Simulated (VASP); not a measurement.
# LuPd (Pm-3m) in VASP: single point with PBEsol

Aim: the single point of LuPd with PBEsol.

Program: VASP 6.6.1. These are calculated values, not measurements. Logs are shortened: lines on timing, memory, paths and dates and some standing lists are left out, and cuts for length are marked.

## (1) The cell of the first run

It takes space group Pm-3m (No. 221, cubic). Conventional cell: a = 3.482 Å, b = 3.482 Å, c = 3.482 Å, α = 90.00°, β = 90.00°, γ = 90.00°. Lu (site symmetry m-3m) has 8 Pd at 3.02 Å and 6 Lu at 3.48 Å within 4.0 Å. Within 4.0 Å of Pd (site symmetry m-3m) lie 8 Lu at 3.02 Å and 6 Pd at 3.48 Å.

## (2) Single point, PBEsol (21.11 Å³/atom)

Contents of INCAR:

```
SYSTEM = LuPd
ALGO = Normal ; EDIFF = 1E-6
ENCUT = 520 ; GGA = PS
ISIF = 2 ; ISMEAR = -1
LASPH = .TRUE. ; LCHARG = .FALSE.
LREAL = .FALSE. ; LWAVE = .FALSE.
NBANDS = 24 ; NELM = 80
PREC = Accurate ; SIGMA = 0.05
```

Contents of KPOINTS:

```
k-points
0
G
  10 10 10
  0 0 0
```

Contents of POSCAR:

```
LuPd
1.0
    3.4819777886      0.0000000000      0.0000000000
    0.0000000000      3.4819777886      0.0000000000
    0.0000000000      0.0000000000      3.4819777886
Lu Pd
1 1
Direct
    0.0000000000      0.0000000000      0.0000000000
    0.5000000000      0.5000000000      0.5000000000
```

Potentials or basis: VASP PAW PBE potentials, release 64 (Lu, Pd).

Command:

```console
$ cat potpaw_PBE.64/Lu/POTCAR potpaw_PBE.64/Pd/POTCAR > POTCAR
$ mpirun -np 1 vasp_std > vasp.out
```

OUTCAR:

```text
SYSTEM = LuPd
   EDIFF = 1E-6
   ENCUT = 520
   GGA = PS
   ISIF = 2
   ISMEAR = -1
   LASPH = .TRUE.
   LREAL = .FALSE.
   NELM = 80
   PREC = Accurate

 ion  position               nearest neighbor table
   1  0.000  0.000  0.000-   2 3.02   2 3.02   2 3.02   2 3.02   2 3.02   2 3.02   2 3.02   2 3.02

   2  0.500  0.500  0.500-   1 3.02   1 3.02   1 3.02   1 3.02   1 3.02   1 3.02   1 3.02   1 3.02

  LATTYP: Found a simple cubic cell.
 ALAT       =     3.4819777886

  Lattice vectors:

 A1 = (   3.4819777886,   0.0000000000,   0.0000000000)
 A2 = (   0.0000000000,   3.4819777886,   0.0000000000)
 A3 = (   0.0000000000,   0.0000000000,   3.4819777886)

Analysis of symmetry for initial positions (statically):
=====================================================================
 Subroutine PRICEL returns:
 Original cell was already a primitive cell.

 Routine SETGRP: Setting up the symmetry group for a
 simple cubic supercell.

 Subroutine GETGRP returns: Found 48 space group operations
 (whereof 48 operations were pure point group operations)
 out of a pool of 48 trial point group operations.

The static configuration has the point symmetry O_h .

Analysis of symmetry for dynamics (positions and initial velocities):
=====================================================================
 Subroutine PRICEL returns:
 Original cell was already a primitive cell.

 Routine SETGRP: Setting up the symmetry group for a
 simple cubic supercell.

 Subroutine GETGRP returns: Found 48 space group operations
 (whereof 48 operations were pure point group operations)
 out of a pool of 48 trial point group operations.

The dynamic configuration has the point symmetry O_h .

 Subroutine INISYM returns: Found 48 space group operations
 (whereof 48 operations are pure point group operations),
 and found     1 'primitive' translations

----------------------------------------------------------------------------------------

                                     Primitive cell

  volume of cell :      42.2161

  direct lattice vectors                    reciprocal lattice vectors
     3.481977789  0.000000000  0.000000000     0.287193101  0.000000000  0.000000000
     0.000000000  3.481977789  0.000000000     0.000000000  0.287193101  0.000000000
     0.000000000  0.000000000  3.481977789     0.000000000  0.000000000  0.287193101

  length of vectors
[... 78 lines left out ...]
   LSORBIT =      F    spin-orbit coupling
   LASPH  =      T    aspherical Exc in radial PAW
   ENCUT  =  520.0 eV  38.22 Ry    6.18 a.u.   6.47  6.47  6.47*2*pi/ulx,y,z
   NELM   =     80;   NELMIN=  2; NELMDL= -5     # of ELM steps
   EDIFF  = 0.1E-05   stopping-criterion for ELM
   LREAL  =      F    real-space projection
   EDIFFG = 0.1E-04   stopping-criterion for IOM
   NSW    =      0    number of steps for IOM
   IBRION =     -1    ionic relax: 0-MD 1-quasi-New 2-CG
   NFREE  =      0    steps in history (QN), initial steepest desc. (CG)
   ISIF   =      2    stress and relaxation
   ISYM   =      2    0-nonsym 1-usesym 2-fastsym
   POTIM  = 0.5000    time-step for ionic-motion
   TEBEG  =    0.0;   TEEND  =   0.0 temperature during run
   PSTRESS=    0.0 pullay stress
   NELECT =      35.0000    total number of electrons
   NUPDOWN=      -1.0000    fix difference up-down
   EMIN   =  10.00;   EMAX   =-10.00  energy-range for DOS
   EFERMI =   0.00;   METHOD = LEGACY
   ISMEAR =    -1;   SIGMA  =   0.05  broadening in eV -4-tet -1-fermi 0-gaus
   EFERMI_NEDOS =   21; number of points for ismear=-14 and -15
   IALGO  =     38    algorithm
   IMIX   =      4    mixing-type and parameters
     AMIX     =   0.40;   BMIX     =  1.00
     AMIX_MAG =   1.60;   BMIX_MAG =  1.00
  volume/ion in A,a.u.               =      21.11       142.44
  Fermi-wavevector in a.u.,A,eV,Ry     =   1.537936  2.906277 32.181129  2.365246
  Thomas-Fermi vector in A             =   2.644375
   LORBIT       =      0    0 simple, 1 ext, 2 COOP (PROOUT), +10 PAW based schemes
   GGA     = PS    functional components
   LHFCALC =     F    Hartree Fock is set to
   AEXX    =    0.0000 exact exchange contribution
   IVDW    =     0    specifies the selected vdW correction
   LEPSILON=     F    determine dielectric tensor
   LRPA    =     F    only Hartree local field effects (RPA)
 non-spin polarized calculation
  energy-cutoff  :      520.00
  volume of cell :       42.22
 maximum number of plane-waves:      1153
 NGX is ok and might be reduce to    28
   NGX = 13   NGY = 13   NGZ = 13

 number of electron      34.9999989 magnetization

 Free energy of the ion-electron system (eV)
  ---------------------------------------------------
  ext. energy  EPLUGINS =         0.00000000
  ---------------------------------------------------
  free energy    TOTEN  =       -12.62892746 eV

  energy without entropy =      -12.61357621  energy(sigma->0) =      -12.62125183

 E-fermi :   5.1843     XC(G=0): -11.8983

 val. band max:        5.1748766337   @ k =   0.4000   0.4000   0.3000
 cond. band min:       5.1872546698   @ k =   0.4000   0.3000   0.1000
 fundamental gap:      0.0123780361
 Fermi energy:         5.1842825408

 k-point     1 :       0.0000    0.0000    0.0000
  band No.  band energies     occupation
      1     -51.2065      2.00000
      2     -21.7555      2.00000
      3     -21.7555      2.00000
      4     -21.7555      2.00000
      5      -1.6948      2.00000
      6       0.1250      2.00000
[... 637 lines left out ...]
     23      11.3542      0.00000
     24      14.8893      0.00000

 [... further k-points ...]

------------------------ aborting loop because EDIFF is reached ----------------------------------------

  FORCE on cell =-STRESS in cart. coord.  units (eV):
  Direction    XX          YY          ZZ          XY          YZ          ZX
  --------------------------------------------------------------------------------------
  -------------------------------------------------------------------------------------
  Total       -1.9388962     -1.9388962     -1.9388962      0.0000000      0.0000000     -0.0000000
  in kB      -73.5846378    -73.5846378    -73.5846378      0.0000000      0.0000000     -0.0000000
  external PRESSURE =     -73.5846378 kB  Pullay stress =       0.0000000 kB

 VOLUME and BASIS-vectors are now :
 -----------------------------------------------------------------------------
  energy-cutoff  :      520.00
  volume of cell :       42.22
      direct lattice vectors                 reciprocal lattice vectors
     3.481977789  0.000000000  0.000000000     0.287193101  0.000000000  0.000000000
     0.000000000  3.481977789  0.000000000     0.000000000  0.287193101  0.000000000
     0.000000000  0.000000000  3.481977789     0.000000000  0.000000000  0.287193101

 POSITION                                       TOTAL-FORCE (eV/Angst)
 -----------------------------------------------------------------------------------
      0.00000      0.00000      0.00000         0.000000      0.000000      0.000000
      1.74099      1.74099      1.74099         0.000000      0.000000      0.000000
 -----------------------------------------------------------------------------------
    total drift:                               -0.000000      0.000000      0.000000

  FREE ENERGIE OF THE ION-ELECTRON SYSTEM (eV)
  ---------------------------------------------------
  free  energy   TOTEN  =       -12.6289274565 eV

  energy  without entropy=      -12.6135762068  energy(sigma->0) =      -12.62125183
```

Wall time 27 s (1 thread of Intel Xeon 6975P-C (Granite Rapids), shared host); peak memory 0.21 GiB.

Results:

| Quantity | Value |
| --- | --- |
| Free energy | -12.6289 eV |
| Pressure | -7.4 GPa |
| Band gap on the k mesh | zero (an odd number of electrons rules out a gap without spin polarisation) |

Levels at points of the mesh, in eV from the Fermi level:
| k point | band 14 | band 15 | band 16 | band 17 | band 18 | band 19 | band 20 | band 21 |
| --- | --- | --- | --- | --- | --- | --- | --- | --- |
| (0.00, 0.00, 0.00) | -4.21 | -2.70 | -2.70 | -2.70 | 1.63 | 1.63 | 5.54 | 5.54 |
| (0.50, 0.00, 0.00) | -3.43 | -2.83 | -2.83 | -2.42 | -0.92 | 0.50 | 2.24 | 2.24 |
| (0.50, 0.50, 0.00) | -3.35 | -3.35 | -1.98 | -0.77 | 0.77 | 0.77 | 1.99 | 4.70 |
| (0.50, 0.50, 0.50) | -3.46 | -1.95 | -1.95 | -1.05 | -1.05 | -1.05 | 4.09 | 6.67 |

Caveat: the cell stands under tension; the PAW data sets were made with another functional, which shifts forces and pressure a little; spin-orbit coupling is left out, which moves the levels of the heavy elements.
